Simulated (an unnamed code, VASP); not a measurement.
**MgTe2Pb: VASP beside the unnamed code**

Wanted: the spread between two codes on one cell, functional and k mesh. The cell is invented: As first built, before any earlier steps moved the atoms (in the runner's words): it takes the MgCdTe2 structure with some of its atoms replaced by other elements, volume scaled by an estimate. It may not be a known or stable phase. The cell is taken from a series of VASP runs on this material, whose earlier steps may have relaxed, scaled or displaced it; both programs get it as it stands. Other levels of theory on this material are compared in a session of their own.

Method: plane waves, with VASP 6.6.1 beside it; band structure at r2SCAN and band structure at r2SCAN, spin-orbit coupling, in the unnamed code.

## (1) The structure

Symmetry: P-4m2, No. 115, tetragonal system. The conventional cell has a = 4.856 Å, b = 4.856 Å, c = 6.989 Å, α = 90.00°, β = 90.00°, γ = 90.00°. Nearest to Pb lie 4 Te at 3.16 Å. Te has 2 Mg at 2.84 Å and 2 Pb at 3.16 Å nearest. Mg has 4 Te at 2.84 Å nearest. As first built, before any earlier steps moved the atoms (in the runner's words): sites of the MgCdTe2 structure (space group 115) filled with other elements, volume scaled by an estimate. Farther neighbours and most contacts between anions are not listed.

## (2) the unnamed code: band structure, r2SCAN

The unnamed code runs on its default PAW (the set named soft_2) files.

Levels along a path test the potential and the projectors away from the mesh points.

The input, input.yaml:

```yaml
crystal:
  lattice:
    - [4.8556872069, 0.0, 0.0]
    - [0.0, 4.8556872069, 0.0]
    - [0.0, 0.0, 6.9888935447]
  atoms:
    - { symbol: Pb, position: [0.0, 0.0, 0.0] }
    - { symbol: Te, position: [0.0, 0.5, 0.2884569215] }
    - { symbol: Te, position: [0.5, 0.0, 0.7115430785] }
    - { symbol: Mg, position: [0.5, 0.5, 0.5] }
hamiltonian:
  xc: r2scan
  pseudopotentials: { kind: paw }
kpoints:
  mp_grid: { grid: [3, 3, 2] }
  band_path:
    path:
      - [0.0, 0.0, 0.0]
      - [0.0, 0.13333, 0.0]
      - [0.0, 0.3, 0.0]
      - [0.0, 0.46667, 0.0]
      - [0.1, 0.5, 0.0]
      - [0.26667, 0.5, 0.0]
      - [0.43333, 0.5, 0.0]
      - [0.5, 0.5, 0.0]
      - [0.43333, 0.43333, 0.0]
      - [0.26667, 0.26667, 0.0]
      - [0.1, 0.1, 0.0]
      - [0.0, 0.0, 0.03333]
      - [0.0, 0.0, 0.2]
      - [0.0, 0.0, 0.36667]
      - [0.0, 0.0, 0.5]
      - [0.0, 0.16667, 0.5]
      - [0.0, 0.3, 0.5]
      - [0.0, 0.46667, 0.5]
      - [0.1, 0.5, 0.5]
      - [0.26667, 0.5, 0.5]
      - [0.43333, 0.5, 0.5]
      - [0.5, 0.5, 0.5]
      - [0.43333, 0.43333, 0.5]
      - [0.26667, 0.26667, 0.5]
      - [0.1, 0.1, 0.5]
      - [0.0, 0.5, 0.03333]
      - [0.0, 0.5, 0.2]
      - [0.0, 0.5, 0.36667]
      - [0.5, 0.5, 0.0]
      - [0.5, 0.5, 0.16667]
      - [0.5, 0.5, 0.33333]
      - [0.5, 0.5, 0.5]
    npoints: 1
scf:
  occupations: { method: gaussian, width: 0.02 }
  n_extra_bands: 8
output:
  forces: true
  stress: true
  eigenvalues: true
```

Run with:

```bash
$ dft run input.yaml --threads 2 --pin off --max-ram 4608MiB --backend cpu --events-out ev --progress --plain --runs-dir out
```

Numbers of over 12 decimals in the logs are rounded to 6 here.

Output:

```text
scf.n_extra_bands = 8 over 28 filled bands (N_el = 56.0): the run solves 36 bands
Engine: dft, aarch64-unknown-linux-gnu
Pseudopotentials: kind: paw
Pseudopotential: Pb, paw, valence charge 14, recommended cutoff 500 eV (meta_gga), Pb.paw
Pseudopotential: Te, paw, valence charge 16, recommended cutoff 500 eV (meta_gga), Te.paw
Pseudopotential: Mg, paw, valence charge 10, recommended cutoff 500 eV (meta_gga), Mg.paw
Functional definition: r2SCAN
  parameter k0 = 0.174
  parameter k1 = 0.065
  parameter a1 = 4.9479
  exchange = r2scan_x(k0 = k0, k1 = k1, a1 = a1)
  correlation = r2scan_c
Crystal: 4 atoms, lattice volume = 164.782 Å³
Basis set: ecut = 500 eV, 4177 PW (Γ), exchange–correlation on 144×144×216 points (64 copies of the dense FFT grid, shifted against one another)
Bands: 36, of which v1, the nominal top of the filled ones, is band 28 counted from 1 (27 counted from 0)
Symmetry: 8 space group operations
Space group: P-4m2 (ITA 115), of the structure as read, at distance tolerance 5.5e-5 Å
k-points: 6 of 18
Non-local potential: Pb, projectors of the file, l = 0: 2, l = 1: 2, l = 2: 2, l = 3: 2
Non-local potential: Te, projectors of the file, l = 0: 2, l = 1: 2, l = 2: 2, l = 3: 2
Non-local potential: Mg, projectors of the file, l = 0: 3, l = 1: 2, l = 2: 1
PAW form: soft (Blöchl's): semilocal exchange-correlation on the pseudo side does not see the compensation charge
PAW frozen core: Pb, regenerated for the run's functional (the file was generated under x = pbe(κ = 0.804, μ = 0.219515), c = pbe(β = 0.066725))
PAW frozen core: Te, regenerated for the run's functional (the file was generated under x = pbe(κ = 0.804, μ = 0.219515), c = pbe(β = 0.066725))
PAW frozen core: Mg, regenerated for the run's functional (the file was generated under x = pbe(κ = 0.804, μ = 0.219515), c = pbe(β = 0.066725))
PAW one-centre angular grid: Pb, 590 points (default); XC on 160 Gauss nodes
PAW one-centre angular grid: Te, 590 points (default); XC on 160 Gauss nodes
PAW one-centre angular grid: Mg, 302 points (default); XC on 224 Gauss nodes
Initial density: superposition of atomic densities (neutral atoms: chi_scale 0, normalization atom), corrected by the library's trained network
Initial wavefunctions: pseudopotential atomic-orbital guess
Functional: x = r2scan, c = r2scan; τ floored in thin density (d = 2e-4 eV/Å³)
SCF iter   1: F=—  HF=-27839.354566 eV  |F-HF|=—  |Δ(HF+E_count)|=         —  Δρ=4.49e-3  dr2=3.50e-2  dr2_τ=2.82e-3  ethr=1.77e-3  ⟨swp⟩=9.7  Hψ=1008  notcnv=0  defer=1
preconditioner: auto → Resta (q_TF=auto, 2.279 Å⁻¹)  ε∞=2.8  [insulator: Δε(μ)=1.612 eV  Ē_g=9.080 eV  σ=0.020 eV  W_gap=1.00  n_scr=36 (ndim 8)  ℏωp=12.3 eV  f_vac=0.161  D(μ)=0.00/eV (n_scr^D=0)  ε∞_Penn≈2.8]
SCF iter   2: F=—  HF=-27839.374478 eV  |F-HF|=—  |Δ(HF+E_count)|=   1.99e-2  Δρ=2.18e-3  dr2=1.16e-2  dr2_τ=1.58e-4  ethr=6.25e-5  ⟨swp⟩=2.8  Hψ=475  notcnv=0  defer=19
SCF iter   3: F=—  HF=-27839.374064 eV  |F-HF|=—  |Δ(HF+E_count)|=   4.14e-4  Δρ=5.03e-4  dr2=6.12e-4  dr2_τ=2.41e-5  ethr=2.08e-5  ⟨swp⟩=2.2  Hψ=277  notcnv=0  defer=19
SCF iter   4: F=—  HF=-27839.374205 eV  |F-HF|=—  |Δ(HF+E_count)|=   1.41e-4  Δρ=1.52e-4  dr2=5.22e-5  dr2_τ=9.69e-7  ethr=1.09e-6  ⟨swp⟩=2.0  Hψ=375  notcnv=0  defer=19
SCF iter   5: F=—  HF=-27839.374251 eV  |F-HF|=—  |Δ(HF+E_count)|=   4.54e-5  Δρ=4.42e-5  dr2=6.33e-6  dr2_τ=9.76e-8  ethr=9.33e-8  ⟨swp⟩=3.0  Hψ=365  notcnv=0  defer=19
SCF iter   6: F=—  HF=-27839.374252 eV  |F-HF|=—  |Δ(HF+E_count)|=   7.40e-7  Δρ=1.16e-5  dr2=3.89e-7  dr2_τ=5.85e-9  ethr=1.13e-8  ⟨swp⟩=2.0  Hψ=352  notcnv=0  defer=19
SCF iter   7: F=-27839.374252 eV  HF=-27839.374252 eV  |F-HF|=8.22e-9  |Δ(HF+E_count)|=   2.11e-7  Δρ=3.77e-6  dr2=2.85e-8  dr2_τ=7.71e-10  ethr=1.79e-10  ⟨swp⟩=11.3  Hψ=1215  notcnv=0
SCF 1 converged in 7 iterations: F = -27839.374252 eV  dr2 = 2.85e-8
  greatest PAW one-centre occupation: 1.000 electrons in one spin orbital (limit 2), on the Mg atom at site 3 (counted from 0), in its partial waves of l = 0
NSCF: frozen V_eff on 32 k-points
SCF converged after 7 iterations
Free energy (F): -27839.374252 eV
Harris-Foulkes:  -27839.374252 eV  (|F-HF|=8.22e-9)
Internal energy: -27839.374252 eV  (E = F + TS)
E sigma→0 (E₀):  -27839.374252 eV
Fermi energy:    5.466978 eV
--- Per-component energies (eV) ---
  E_band       = -1150.598266
  E_kinetic    = 721.368185
  E_local      = -6502.041458  (includes V_loc(G=0)·N_el)
  E_nonlocal   = -173.877505
  E_hartree    = 3176.077949
  E_xc         = -465.125260
  E_vxc        = -406.956633  (∫ρ·V_xc dr)
  E_paw        = -20101.839759  (= ΣΔE_a)
  E_vpaw       = -1168.314923  (= ΣTr[D̂ρ^β])
  E_aug_tail   = -0.000057  (compensation charges beyond the density's cutoff)
  E_vtau       = 27.067575  (kinetic-family band-sum trace: ∫τ·v_τ [+ j·A + Jᵃ·Aᵃ] dr)
  E_ewald      = -4495.445353
  E_core_change = 1.509005  (= ΣΔE_core)
  E_smearing   = -0.000000  (= −TS)
  E_closure    = -0.000000  (closes the sum)
  Σ components = -27839.374252   (vs F -27839.374252, Δ=0.00e0)
--- Forces (eV/Å), atoms counted from 1 ---
  atom   1  Pb     0.00000000     0.00000000    -0.00000000
  atom   2  Te    -0.00000000     0.00000000    -0.05340820
  atom   3  Te    -0.00000000     0.00000000     0.05340820
  atom   4  Mg    -0.00000000     0.00000000     0.00000000
  max |Σ_I F_I| component: 1.59e-16 eV/Å
--- Stress (GPa, compression-positive) ---
       -0.457652       0.000000       0.000000
        0.000000      -0.457652       0.000000
        0.000000       0.000000      -0.554114
  P = ⅓ Tr σ = -0.4898 GPa (-4.898 kbar)
--- Band table (eV; the first three rows and the last of 6) ---
  k-point 0: bands = [... 24 lower, 3.0402, 3.2772, 3.6623, 3.6623, 6.6143, 7.0453, 7.3732, 7.3732, ... 4 higher]
  k-point 1: bands = [... 24 lower, 2.8448, 2.9921, 2.9921, 4.4499, 6.2775, 7.7542, 7.9748, 8.0049, ... 4 higher]
  k-point 2: bands = [... 24 lower, 2.5919, 2.7586, 3.4265, 4.5751, 6.9786, 7.6463, 7.8043, 8.0313, ... 4 higher]
  k-point 5: bands = [... 24 lower, 1.9818, 2.6128, 2.9874, 4.6561, 6.8923, 7.6499, 8.7051, 9.2436, ... 4 higher]
```

Run time: 21 s. Hardware: 2 threads of Arm Neoverse N1, shared host; peak memory 0.64 GiB.

## (3) VASP: band structure, r2SCAN

The same cell, functional, mesh and smearing now go to VASP, with its own data sets and cutoff.

Lines of VASP's logs that name or quote its potential files are left out.

The input, INCAR:

```
SYSTEM = MgTe2Pb
PREC = Accurate
ENCUT = 400
EDIFF = 1E-06
NELM = 100
ISMEAR = 0
SIGMA = 0.02
LREAL = .FALSE.
ALGO = Normal
METAGGA = R2SCAN
LASPH = .TRUE.
NBANDS = 28
LORBIT = 11
LWAVE = .FALSE.
LCHARG = .FALSE.
KPAR = 2
NCORE = 2
```

The input, POSCAR:

```
MgTe2Pb
1.0
    4.8556872069      0.0000000000      0.0000000000
    0.0000000000      4.8556872069      0.0000000000
    0.0000000000      0.0000000000      6.9888935447
Pb Te Mg
1 2 1
Direct
    0.0000000000      0.0000000000      0.0000000000
    0.0000000000      0.5000000000      0.2884569215
    0.5000000000      0.0000000000      0.7115430785
    0.5000000000      0.5000000000      0.5000000000
```

The input, KPOINTS:

```
Automatic mesh
0
Gamma
3 3 2
0 0 0
```

The input, KPOINTS_OPT:

```
Line mode
16
Line-mode
Reciprocal
  0.00000000   0.00000000   0.00000000 GAMMA
  0.00000000   0.50000000   0.00000000 X

  0.00000000   0.50000000   0.00000000 X
  0.50000000   0.50000000   0.00000000 M

  0.50000000   0.50000000   0.00000000 M
  0.00000000   0.00000000   0.00000000 GAMMA

  0.00000000   0.00000000   0.00000000 GAMMA
  0.00000000   0.00000000   0.50000000 Z

  0.00000000   0.00000000   0.50000000 Z
  0.00000000   0.50000000   0.50000000 R

  0.00000000   0.50000000   0.50000000 R
  0.50000000   0.50000000   0.50000000 A

  0.50000000   0.50000000   0.50000000 A
  0.00000000   0.00000000   0.50000000 Z

  0.00000000   0.50000000   0.00000000 X
  0.00000000   0.50000000   0.50000000 R

  0.50000000   0.50000000   0.00000000 M
  0.50000000   0.50000000   0.50000000 A
```

Potentials, in the order of the species: Pb_d, Te and Mg (PBE family, release 64).

Run with:

```bash
$ mpirun -np 4 vasp_std
```

Output:

```text
[banner, memory and clock lines left out]
running    4 mpi-ranks, on    1 nodes
 distrk:  each k-point on    2 cores,    2 groups
 distr:  one band on    2 cores,    1 groups

 POSCAR found type information on POSCAR PbTeMg
 POSCAR found :  3 types and       4 ions
|                                                                             |
|               ----> ADVICE to this user running VASP <----                  |
|                                                                             |
|     You enforced a specific xc type in the INCAR file but a different       |
|     [... a line on the potential file left out ...]
|     I HOPE YOU KNOW WHAT YOU ARE DOING!                                     |
|                                                                             |

 LDA part: xc-table for (None), standard interpolation
 POSCAR, INCAR and KPOINTS ok, starting setup
 FFT: planning ... GRIDC
 FFT: planning ... GRID_SOFT
 FFT: planning ... GRID
 WAVECAR not read
 entering main loop
       N       E                     dE             d eps       ncg     rms          rms(c)
DAV:   1     0.877883672311E+02    0.87788E+02   -0.95791E+03   336   0.693E+02
DAV:   2    -0.102489956922E+03   -0.19028E+03   -0.18002E+03   348   0.207E+02
DAV:   3    -0.118890313132E+03   -0.16400E+02   -0.16219E+02   436   0.696E+01
DAV:   4    -0.119421741559E+03   -0.53143E+00   -0.53104E+00   420   0.157E+01
DAV:   5    -0.119447299788E+03   -0.25558E-01   -0.25557E-01   488   0.305E+00    0.440E+00
DAV:   6    -0.113714232296E+03    0.57331E+01   -0.19028E+00   400   0.137E+01    0.365E+00
DAV:   7    -0.113697048775E+03    0.17184E-01   -0.39356E-01   372   0.312E+00    0.198E+00
DAV:   8    -0.113715959837E+03   -0.18911E-01   -0.36115E-02   400   0.113E+00    0.105E+00
DAV:   9    -0.113720089108E+03   -0.41293E-02   -0.73358E-03   396   0.530E-01    0.268E-01
DAV:  10    -0.113719871022E+03    0.21809E-03   -0.10867E-03   420   0.281E-01    0.128E-01
DAV:  11    -0.113720063579E+03   -0.19256E-03   -0.28740E-04   376   0.107E-01    0.702E-02
DAV:  12    -0.113720065849E+03   -0.22696E-05   -0.16043E-05   396   0.339E-02    0.250E-02
DAV:  13    -0.113720068243E+03   -0.23942E-05   -0.60264E-06   384   0.150E-02    0.980E-03
DAV:  14    -0.113720067672E+03    0.57095E-06   -0.24318E-07   260   0.321E-03
   1 F= -.11372007E+03 E0= -.11372007E+03  d E =-.285283E-20
 Start KPOINTS_OPT (optional k-point list driver)
k-point batch [1-6\144]
       N       E                     dE             ncg
DAV:   1     0.146456642821E+03   -0.15544E+03      336
DAV:   2    -0.100406658086E+04   -0.11505E+04      388
DAV:   3    -0.109786433854E+04   -0.93798E+02      444
DAV:   4    -0.110078493474E+04   -0.29206E+01      388
DAV:   5    -0.110093216883E+04   -0.14723E+00      500
DAV:   6    -0.110093817330E+04   -0.60045E-02      424
DAV:   7    -0.110093822313E+04   -0.49828E-04      508
DAV:   8    -0.110093822404E+04   -0.91189E-06      352
[...]
k-point batch [139-144\144]
       N       E                     dE             ncg
DAV:   1     0.149362836048E+02   -0.42054E+04      336
DAV:   2    -0.105545413210E+04   -0.10704E+04      376
DAV:   3    -0.114327676258E+04   -0.87823E+02      440
DAV:   4    -0.114582667008E+04   -0.25499E+01      392
DAV:   5    -0.114596625815E+04   -0.13959E+00      516
DAV:   6    -0.114596715506E+04   -0.89691E-03      428
DAV:   7    -0.114596719522E+04   -0.40157E-04      528
DAV:   8    -0.114596719546E+04   -0.23987E-06      340
```

Hardware: 4 MPI ranks of Intel Xeon 6975P-C (Granite Rapids), shared host.

Parts of OUTCAR (step 3):

```text
ion  position               nearest neighbor table
   1  0.000  0.000  0.000-   2 3.16   3 3.16   2 3.16   3 3.16
   2  0.000  0.500  0.288-   4 2.84   4 2.84   1 3.16   1 3.16
   3  0.500  0.000  0.712-   4 2.84   4 2.84   1 3.16   1 3.16
   4  0.500  0.500  0.500-   2 2.84   3 2.84   3 2.84   2 2.84

  LATTYP: Found a simple tetragonal cell.
 ALAT       =     4.8556872069
 C/A-ratio  =     1.4393212015

 Subroutine GETGRP returns: Found  8 space group operations
 (whereof  8 operations were pure point group operations)

The static configuration has the point symmetry D_2d.

 Found      6 irreducible k-points:

   k-points           NKPTS =      6   k-points in BZ     NKDIM =      6   number of bands    NBANDS=     28

   dimension x,y,z NGX =    32 NGY =   32 NGZ =   48
   dimension x,y,z NGXF=    64 NGYF=   64 NGZF=   96

   ENCUT  =  400.0 eV  29.40 Ry    5.42 a.u.   7.92  7.92 11.40*2*pi/ulx,y,z

   NELECT =      28.0000    total number of electrons

 k-points in reciprocal lattice and weights: Automatic mesh
   0.00000000  0.00000000  0.00000000       0.056
   0.33333333  0.00000000  0.00000000       0.222
   0.33333333  0.33333333  0.00000000       0.222
   0.00000000  0.00000000  0.50000000       0.056
   0.33333333  0.00000000  0.50000000       0.222
   0.33333333  0.33333333  0.50000000       0.222

 average (electrostatic) potential at core
       1-100.8319       2 -95.9052       3 -95.9052       4 -42.8779

 E-fermi :   2.5318

 k-point     1 :       0.0000    0.0000    0.0000
  band No.  band energies     occupation
    ...
     10       0.1357      2.00000
     11       0.7820      2.00000
     12       1.0263      2.00000
     13       1.4119      2.00000
     14       1.4119      2.00000
     15       4.3592      0.00000
     16       4.7766      0.00000
     17       5.1148      0.00000
     18       5.1148      0.00000
     19       5.9444      0.00000
    ...

 k-point     2 :       0.3333    0.0000    0.0000
  band No.  band energies     occupation
    ...
     10      -0.5240      2.00000
     11       0.3387      2.00000
     12       0.5051      2.00000
     13       1.1752      2.00000
     14       2.3223      2.00000
     15       4.7218      0.00000
     16       5.3894      0.00000
     17       5.5434      0.00000
     18       5.7691      0.00000
     19       7.6770      0.00000
    ...

 k-point     3 :       0.3333    0.3333    0.0000
  band No.  band energies     occupation
    ...
     10      -0.2497      2.00000
     11      -0.1325      2.00000
     12       0.3408      2.00000
     13       0.4561      2.00000
     14       2.0153      2.00000
     15       4.1286      0.00000
     16       4.7211      0.00000
     17       6.5505      0.00000
     18       6.7655      0.00000
     19       8.1991      0.00000
    ...

  Total       -0.5239758     -0.5239758     -0.6096051      0.0000000      0.0000000      0.0000000
  in kB       -5.0946222     -5.0946222     -5.9271970      0.0000000      0.0000000      0.0000000
  external PRESSURE =      -5.3721472 kB  Pullay stress =       0.0000000 kB

  energy-cutoff  :      400.00
  volume of cell :      164.78
      direct lattice vectors                 reciprocal lattice vectors
     4.855687207  0.000000000  0.000000000     0.205944073  0.000000000  0.000000000
     0.000000000  4.855687207  0.000000000     0.000000000  0.205944073  0.000000000
     0.000000000  0.000000000  6.988893545     0.000000000  0.000000000  0.143084165

 POSITION                                       TOTAL-FORCE (eV/Angst)
 -----------------------------------------------------------------------------------
      0.00000      0.00000      0.00000         0.000000     -0.000000      0.000000
      0.00000      2.42784      2.01599         0.000000      0.000000     -0.040103
      2.42784      0.00000      4.97290         0.000000     -0.000000      0.040103
      2.42784      2.42784      3.49445         0.000000      0.000000      0.000000
 -----------------------------------------------------------------------------------
    total drift:                               -0.000000      0.000000     -0.000000

  FREE ENERGIE OF THE ION-ELECTRON SYSTEM (eV)
  ---------------------------------------------------
  free  energy   TOTEN  =      -113.7200676721 eV

  energy  without entropy=     -113.7200676721  energy(sigma->0) =     -113.72006767

 total charge
# of ion       s       p       d       tot
------------------------------------------
    1        1.475   0.571   9.809  11.855
    2        1.356   2.110   0.011   3.477
    3        1.356   2.110   0.011   3.477
    4        0.152   0.113   0.021   0.285
--------------------------------------------------
tot          4.338   4.904   9.852  19.093

[... 3 further parts left out ...]
```

The run ends at a pressure of -0.54 GPa, with forces up to 0.040 eV/Å.

## (4) Differences

Known differences besides the potentials themselves: VASP keeps PBE cores, the unnamed code makes them for the functional; the data sets hold 56 valence electrons in the unnamed code (default PAW (the set named soft_2) files) and 28 in VASP; the cutoff is 500 eV in the unnamed code and 400 eV in VASP. Total energies have different zeros and are not compared.

Both answers:

```csv
quantity,unnamed code,VASP,difference
pressure (GPa),-0.49,-0.54,+0.05
gap over the path points (eV),1.068,1.063,+0.005
```

Levels at points of the path, from each program's valence-band top (eV; 4 filled, then empty):

```csv
k (reciprocal lattice),unnamed code,VASP
0.000 0.000 0.000,-2.01 -1.77 -1.38 -1.38 1.57 2.00 2.33,-2.01 -1.77 -1.38 -1.38 1.56 1.98 2.32
0.000 0.133 0.000,-2.49 -1.85 -1.42 -1.02 1.67 2.17 2.38,-2.49 -1.85 -1.42 -1.02 1.67 2.16 2.37
0.000 0.300 0.000,-2.35 -2.33 -1.57 -0.54 1.86 2.56 2.66,-2.35 -2.33 -1.57 -0.54 1.86 2.55 2.65
0.000 0.467 0.000,-2.86 -2.01 -1.86 -0.32 2.34 2.59 2.72,-2.86 -2.01 -1.86 -0.32 2.33 2.59 2.71
0.100 0.500 0.000,-2.87 -2.08 -2.08 -0.30 2.31 2.31 2.91,-2.87 -2.08 -2.08 -0.30 2.31 2.31 2.91
0.267 0.500 0.000,-2.80 -2.57 -2.39 -0.70 1.64 1.65 3.72,-2.80 -2.57 -2.39 -0.70 1.63 1.65 3.70
0.433 0.500 0.000,-2.73 -2.73 -2.44 -1.25 1.12 1.12 3.12,-2.73 -2.73 -2.44 -1.25 1.11 1.12 3.10
0.500 0.500 0.000,-2.72 -2.72 -2.43 -1.31 1.07 1.07 3.06,-2.72 -2.72 -2.44 -1.32 1.06 1.06 3.04
0.433 0.433 0.000,-2.81 -2.67 -2.43 -1.19 1.12 1.23 3.18,-2.81 -2.67 -2.44 -1.19 1.11 1.22 3.16
0.267 0.267 0.000,-2.95 -2.25 -2.16 -0.56 1.50 2.44 3.32,-2.95 -2.25 -2.16 -0.56 1.50 2.44 3.32
```

At this near-relaxed geometry the largest component of a force difference is 13 meV/Å. Among the levels compared at these points, filled levels agree within 6 meV and empty ones within 20 meV. The unnamed code's pressure holds a Pulay correction of 0.01 GPa; VASP's holds none.

[end of part 1 of 2]

[Lines on the potential files, build, host, timing and source positions are cut from VASP's logs without a mark.]

[Logs are printed without paths, hosts, clocks, repeated set-up lines and the standing remarks that a program may print on its own settings, such as how far it seeks lower states.]

[Hosts, paths, dates, database ids (printed as entryN), source tags and the programs' standing remarks are cut or masked in the printed files.]
